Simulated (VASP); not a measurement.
# Ta2O5 in VASP: single point with PBEsol

Aim: the single point of Ta2O5 with PBEsol.

Everything below comes from runs of VASP 6.6.1. Logs are shortened: lines on timing, memory, paths and dates and some standing lists are left out, and cuts for length are marked.

## Step 1: The cell of the first run

The typed cell holds 7 atoms: a = 3.838 Å, b = 3.870 Å, c = 6.767 Å, α = 90.25°, β = 106.31°, γ = 90.00°.

## Step 2: Single point, PBEsol

Contents of INCAR:

```
ALGO = Normal ; EDIFF = 1E-7
ENCUT = 520 ; GGA = PS
ISIF = 2 ; ISMEAR = 0
LASPH = True ; LCHARG = True
LELF = True ; LREAL = False
LVHAR = True ; LWAVE = False
NBANDS = 35 ; NELM = 100
PREC = Accurate ; SIGMA = 0.01
```

Contents of KPOINTS:

```
k-points
0
Gamma
  6 6 4
```

Contents of POSCAR:

```
Ta2O5
1.0
    3.8282815775      0.0048046372     -0.2702416250
   -0.0036204897      3.8700334069      0.0208173018
   -1.4381492952     -0.0667896362      6.6125419816
Ta O
2 5
Direct
    0.8524874092      0.0212598628      1.0537717049
    0.5589163722      0.9787328710      0.4690894299
    0.8572790205      0.5063317155      1.0602892219
    0.5542249369      0.4936687854      0.4625596040
    0.3916116024      0.0011748946      0.1317764374
    1.0198266734      0.9988286201      0.3910846999
    0.7056539781      0.0000032487      0.7614289020
```

Potentials or basis: VASP PAW PBE potentials, release 64 (Ta_pv, O).

Launch:

```console
$ cat potpaw_PBE.64/Ta_pv/POTCAR potpaw_PBE.64/O/POTCAR > POTCAR
$ mpirun -np 1 vasp_std > vasp.out
```

OUTCAR:

```text
EDIFF = 1E-7
   ENCUT = 520
   GGA = PS
   ISIF = 2
   ISMEAR = 0
   LASPH = True
   LREAL = False
   NELM = 100
   PREC = Accurate

 ion  position               nearest neighbor table
   1  0.852  0.021  0.054-   3 1.88   7 1.90   5 1.98   5 1.99   3 1.99   6 2.19   2 3.31   2 3.32

   2  0.559  0.979  0.469-   4 1.88   7 1.90   6 1.98   6 1.99   4 1.99   5 2.19   1 3.31   1 3.32

   3  0.857  0.506  0.060-   1 1.88   1 1.99
   4  0.554  0.494  0.463-   2 1.88   2 1.99
   5  0.392  0.001  0.132-   1 1.98   1 1.99   2 2.19
   6  0.020  0.999  0.391-   2 1.98   2 1.99   1 2.19
   7  0.706  0.000  0.761-   2 1.90   1 1.90

  LATTYP: Found a triclinic cell.
 ALAT       =     6.7780047418
 B/A-ratio  =     0.5662154528
 C/A-ratio  =     0.5709779259
 COS(alpha) =     0.0000600463
 COS(beta)  =     0.0044415266
 COS(gamma) =     0.2858545109

  Lattice vectors:

 A1 = (  -2.3901322823,   0.0619849990,  -6.3423003566)
 A2 = (  -3.8282815775,  -0.0048046372,   0.2702416250)
 A3 = (  -0.0036204897,   3.8700334069,   0.0208173018)

Analysis of symmetry for initial positions (statically):
=====================================================================
 Subroutine PRICEL returns:
 Original cell was already a primitive cell.

 Routine SETGRP: Setting up the symmetry group for a
 triclinic supercell.

 Subroutine GETGRP returns: Found  1 space group operations
 (whereof  1 operations were pure point group operations)
 out of a pool of  2 trial point group operations.

The static configuration has the point symmetry C_1 .

Analysis of symmetry for dynamics (positions and initial velocities):
=====================================================================
 Subroutine PRICEL returns:
 Original cell was already a primitive cell.

 Routine SETGRP: Setting up the symmetry group for a
 triclinic supercell.

 Subroutine GETGRP returns: Found  1 space group operations
 (whereof  1 operations were pure point group operations)
 out of a pool of  2 trial point group operations.

The dynamic configuration has the point symmetry C_1 .

 Subroutine INISYM returns: Found  1 space group operations
 (whereof  1 operations are pure point group operations),
 and found     1 'primitive' translations

----------------------------------------------------------------------------------------

                                     Primitive cell

  volume of cell :      96.4698

  direct lattice vectors                    reciprocal lattice vectors
     3.828281577  0.004804637 -0.270241625     0.265286698 -0.000062172  0.057696076
    -0.003620490  3.870033407  0.020817302    -0.000142237  0.258381697  0.002578836
    -1.438149295 -0.066789636  6.612541982     0.010842195 -0.000815966  0.153577580

  length of vectors
     3.837811024  3.870091089  6.767454892     0.271488256  0.258394606  0.153961983

  position of ions in fractional coordinates (direct lattice)
     0.852487409  0.021259863  0.053771705
     0.558916372  0.978732871  0.469089430
     0.857279021  0.506331715  0.060289222
     0.554224937  0.493668785  0.462559604
     0.391611602  0.001174895  0.131776437
     0.019826673  0.998828620  0.391084700
     0.705653978  0.000003249  0.761428902

  ion indices of the primitive-cell ions
   primitive index   ion index
                 1           1
                 2           2
                 3           3
                 4           4
                 5           5
                 6           6
                 7           7

----------------------------------------------------------------------------------------

 KPOINTS: k-points

Automatic generation of k-mesh.
 Grid dimensions read from file:
 generate k-points for:    6    6    4

 Generating k-lattice:

  Cartesian coordinates                     Fractional coordinates (reciprocal lattice)
     0.044214450 -0.000010362  0.009616013     0.166666667 -0.000000000  0.000000000
    -0.000023706  0.043063616  0.000429806     0.000000000  0.166666667  0.000000000
     0.002710549 -0.000203992  0.038394395    -0.000000000  0.000000000  0.250000000

  Length of vectors
     0.045248043  0.043065768  0.038490496

  Shift w.r.t. Gamma in fractional coordinates (k-lattice)
     0.000000000  0.000000000  0.000000000

 Subroutine IBZKPT returns following result:
 ===========================================

 Found     76 irreducible k-points:

 Following reciprocal coordinates:
            Coordinates               Weight
  0.000000  0.000000  0.000000      1.000000
  0.166667  0.000000  0.000000      2.000000
  0.333333  0.000000  0.000000      2.000000
  0.500000  0.000000 -0.000000      1.000000
 -0.000000  0.166667  0.000000      2.000000
  0.166667  0.166667  0.000000      2.000000
[... 16 lines left out ...]
  0.333333  0.000000  0.250000      2.000000
  0.500000  0.000000  0.250000      2.000000
 [... further k-points ...]
   k-points           NKPTS =     76   k-points in BZ     NKDIM =     76   number of bands    NBANDS=     35
   number of dos      NEDOS =    301   number of ions     NIONS =      7
   total plane-waves  NPLWV =  45000
   dimension x,y,z NGX =    30 NGY =   30 NGZ =   50
   dimension x,y,z NGXF=    60 NGYF=   60 NGZF=  100
   ions per type =               2   5
   NGX,Y,Z   is equivalent  to a cutoff of  13.00, 12.89, 12.28 a.u.
   NGXF,Y,Z  is equivalent  to a cutoff of  25.99, 25.77, 24.57 a.u.
 SYSTEM =  unknown system
   PREC   = accura    normal or accurate (medium, high low for compatibility)
   ISTART =      0    job   : 0-new  1-cont  2-samecut
   ICHARG =      2    charge: 1-file 2-atom 10-const
   ISPIN  =      1    spin polarized calculation?
   LNONCOLLINEAR =      F non collinear calculations
   LSORBIT =      F    spin-orbit coupling
   LASPH  =      T    aspherical Exc in radial PAW
   ENCUT  =  520.0 eV  38.22 Ry    6.18 a.u.   7.14  7.20 12.58*2*pi/ulx,y,z
   NELM   =    100;   NELMIN=  2; NELMDL= -5     # of ELM steps
   EDIFF  = 0.1E-06   stopping-criterion for ELM
   LREAL  =      F    real-space projection
   EDIFFG = 0.1E-05   stopping-criterion for IOM
   NSW    =      0    number of steps for IOM
   IBRION =     -1    ionic relax: 0-MD 1-quasi-New 2-CG
   NFREE  =      0    steps in history (QN), initial steepest desc. (CG)
   ISIF   =      2    stress and relaxation
   ISYM   =      2    0-nonsym 1-usesym 2-fastsym
   POTIM  = 0.5000    time-step for ionic-motion
   TEBEG  =    0.0;   TEEND  =   0.0 temperature during run
   PSTRESS=    0.0 pullay stress
   NELECT =      52.0000    total number of electrons
   NUPDOWN=      -1.0000    fix difference up-down
   EMIN   =  10.00;   EMAX   =-10.00  energy-range for DOS
   EFERMI =   0.00;   METHOD = LEGACY
   ISMEAR =     0;   SIGMA  =   0.01  broadening in eV -4-tet -1-fermi 0-gaus
   EFERMI_NEDOS =   21; number of points for ismear=-14 and -15
   IALGO  =     38    algorithm
   IMIX   =      4    mixing-type and parameters
     AMIX     =   0.40;   BMIX     =  1.00
     AMIX_MAG =   1.60;   BMIX_MAG =  1.00
  volume/ion in A,a.u.               =      13.78        93.00
  Fermi-wavevector in a.u.,A,eV,Ry     =   1.332331  2.517741 24.151788  1.775106
  Thomas-Fermi vector in A             =   2.461274
   LORBIT       =      0    0 simple, 1 ext, 2 COOP (PROOUT), +10 PAW based schemes
   GGA     = PS    functional components
   LHFCALC =     F    Hartree Fock is set to
   AEXX    =    0.0000 exact exchange contribution
   IVDW    =     0    specifies the selected vdW correction
   LEPSILON=     F    determine dielectric tensor
   LRPA    =     F    only Hartree local field effects (RPA)
 non-spin polarized calculation
 Gauss-broadening in eV      SIGMA  =   0.01
  energy-cutoff  :      520.00
  volume of cell :       96.47
 maximum number of plane-waves:      2616
 NGX is ok and might be reduce to    30
   NGX = 15   NGY = 15   NGZ = 25

 number of electron      52.0000011 magnetization

 Free energy of the ion-electron system (eV)
  ---------------------------------------------------
  ext. energy  EPLUGINS =         0.00000000
  ---------------------------------------------------
  free energy    TOTEN  =       -71.12829588 eV

  energy without entropy =      -71.12829588  energy(sigma->0) =      -71.12829588

 E-fermi :   0.9623     XC(G=0): -10.1471

 val. band max:        0.9026490039   @ k =   0.5000   0.5000   0.5000
 cond. band min:       3.0979526617   @ k =  -0.0000   0.0000   0.5000
 fundamental gap:      2.1953036578
 Fermi energy:         0.9622695217

 k-point     1 :       0.0000    0.0000    0.0000
  band No.  band energies     occupation
      1     -33.6614      2.00000
      2     -33.4776      2.00000
      3     -33.4135      2.00000
      4     -33.4041      2.00000
      5     -33.2844      2.00000
      6     -33.2641      2.00000
[... 27 lines left out ...]
     34       8.2429      0.00000
     35       8.3761      0.00000

 k-point     2 :       0.1667    0.0000    0.0000
  band No.  band energies     occupation
      1     -33.6568      2.00000
      2     -33.5170      2.00000
      3     -33.4366      2.00000
      4     -33.4043      2.00000
      5     -33.2820      2.00000
      6     -33.2642      2.00000
[... 27 lines left out ...]
     34       8.2539      0.00000
     35       8.7260      0.00000

 k-point     3 :       0.3333    0.0000    0.0000
  band No.  band energies     occupation
      1     -33.6525      2.00000
      2     -33.5868      2.00000
      3     -33.4717      2.00000
      4     -33.4177      2.00000
      5     -33.2761      2.00000
      6     -33.2655      2.00000
[... 27 lines left out ...]
     34       8.2348      0.00000
     35       9.1267      0.00000

 k-point     4 :       0.5000    0.0000   -0.0000
  band No.  band energies     occupation
      1     -33.6532      2.00000
      2     -33.6221      2.00000
      3     -33.4795      2.00000
      4     -33.4301      2.00000
      5     -33.2713      2.00000
      6     -33.2680      2.00000
[... 27 lines left out ...]
     34       9.0066      0.00000
     35       9.2033      0.00000

 k-point     5 :      -0.0000    0.1667    0.0000
  band No.  band energies     occupation
      1     -33.6600      2.00000
      2     -33.4764      2.00000
      3     -33.4124      2.00000
      4     -33.4031      2.00000
      5     -33.3154      2.00000
      6     -33.2944      2.00000
[... 638 lines left out ...]
 k-point    22 :       0.1667    0.0000    0.2500
  band No.  band energies     occupation
      1     -33.6136      2.00000
      2     -33.5265      2.00000
      3     -33.4510      2.00000
      4     -33.4258      2.00000
      5     -33.2799      2.00000
      6     -33.2662      2.00000
[... 27 lines left out ...]
     34       7.7993      0.00000
     35       9.0380      0.00000

 k-point    23 :       0.3333    0.0000    0.2500
  band No.  band energies     occupation
      1     -33.6202      2.00000
      2     -33.5998      2.00000
      3     -33.4707      2.00000
      4     -33.4393      2.00000
      5     -33.2739      2.00000
      6     -33.2677      2.00000
[... 27 lines left out ...]
     34       8.7889      0.00000
     35       9.2681      0.00000

 k-point    24 :       0.5000    0.0000    0.2500
  band No.  band energies     occupation
      1     -33.6539      2.00000
      2     -33.6208      2.00000
      3     -33.4815      2.00000
      4     -33.4287      2.00000
      5     -33.2712      2.00000
      6     -33.2681      2.00000
[... 27 lines left out ...]
     34       9.1713      0.00000
     35       9.1857      0.00000

 [... further k-points ...]

------------------------ aborting loop because EDIFF is reached ----------------------------------------

  FORCE on cell =-STRESS in cart. coord.  units (eV):
  Direction    XX          YY          ZZ          XY          YZ          ZX
  --------------------------------------------------------------------------------------
  -------------------------------------------------------------------------------------
  Total        0.4339703      0.7370162      0.4835697      0.0008036      0.0082861     -0.0176109
  in kB        7.2074110     12.2404209      8.0311624      0.0133455      0.1376159     -0.2924837
  external PRESSURE =       9.1596648 kB  Pullay stress =       0.0000000 kB

 VOLUME and BASIS-vectors are now :
 -----------------------------------------------------------------------------
  energy-cutoff  :      520.00
  volume of cell :       96.47
      direct lattice vectors                 reciprocal lattice vectors
     3.828281577  0.004804637 -0.270241625     0.265286698 -0.000062172  0.057696076
    -0.003620490  3.870033407  0.020817302    -0.000142237  0.258381697  0.002578836
    -1.438149295 -0.066789636  6.612541982     0.010842195 -0.000815966  0.153577580

 POSITION                                       TOTAL-FORCE (eV/Angst)
 -----------------------------------------------------------------------------------
      3.18615      0.08278      0.12563         0.005191     -0.069767      0.056304
      1.46153      3.75908      2.97121        -0.005441      0.069859     -0.056268
      3.19337      1.95961      0.17753        -0.000359      0.079262      0.002075
      1.45471      1.88228      2.91920         0.000436     -0.079317     -0.001897
      1.30968     -0.00237      0.76557        -0.002171     -0.003313      0.003927
     -0.49015      3.83947      2.60150         0.002166      0.003340     -0.004139
      1.60639     -0.04745      4.84428         0.000178     -0.000063     -0.000003
 -----------------------------------------------------------------------------------
    total drift:                                0.001507      0.000019     -0.001189

  FREE ENERGIE OF THE ION-ELECTRON SYSTEM (eV)
  ---------------------------------------------------
  free  energy   TOTEN  =       -71.1282958759 eV

  energy  without entropy=      -71.1282958759  energy(sigma->0) =      -71.12829588
```

It took 1.9 min on 1 thread of Intel Xeon 6975P-C (Granite Rapids), shared host; peak memory 0.33 GiB.

Results:

```yaml
Free_energy: -71.1283 eV
Pressure: 0.9 GPa
Largest_force: 0.090 eV/Å
Band_gap_on_the_k_mesh: 2.20 eV (least direct gap 2.89 eV)
```

Forces on the atoms (eV/Å):
```
Ta   0.005 -0.070  0.056
Ta  -0.005  0.070 -0.056
O    0.000  0.079  0.002
O    0.000 -0.079 -0.002
O   -0.002 -0.003  0.004
O    0.002  0.003 -0.004
O    0.000  0.000  0.000
```

Stress tensor (GPa, compression positive):
```
 0.72  0.00 -0.03
 0.00  1.22  0.01
-0.03  0.01  0.80
```

Levels at points of the mesh, in eV from the valence-band top:
| k point | band 23 | band 24 | band 25 | band 26 | band 27 | band 28 | band 29 | band 30 |
| --- | --- | --- | --- | --- | --- | --- | --- | --- |
| (0.00, 0.00, 0.00) | -0.93 | -0.82 | -0.68 | -0.59 | 2.29 | 2.63 | 2.87 | 4.34 |
| (0.50, 0.00, 0.00) | -1.16 | -1.12 | -0.96 | -0.77 | 2.56 | 3.14 | 4.04 | 4.68 |
| (0.00, 0.50, 0.00) | -2.35 | -1.79 | -1.65 | -0.28 | 4.24 | 5.45 | 5.74 | 5.75 |
| (0.50, 0.50, 0.00) | -1.96 | -0.61 | -0.12 | 0.00 | 3.21 | 5.01 | 5.60 | 6.20 |
| (0.00, 0.00, 0.50) | -0.94 | -0.92 | -0.83 | -0.76 | 2.20 | 2.75 | 2.78 | 4.17 |
| (0.50, 0.00, 0.50) | -1.18 | -1.10 | -0.96 | -0.76 | 2.56 | 3.13 | 4.02 | 4.68 |
| (0.00, 0.50, 0.50) | -2.15 | -1.81 | -1.33 | -0.28 | 4.08 | 5.50 | 5.51 | 5.56 |
| (0.50, 0.50, 0.50) | -1.96 | -0.63 | -0.12 | 0.00 | 3.21 | 5.01 | 5.59 | 6.20 |

Caveat: the PAW data sets were made with another functional, which shifts forces and pressure a little; spin-orbit coupling is left out, which moves the levels of the heavy elements.
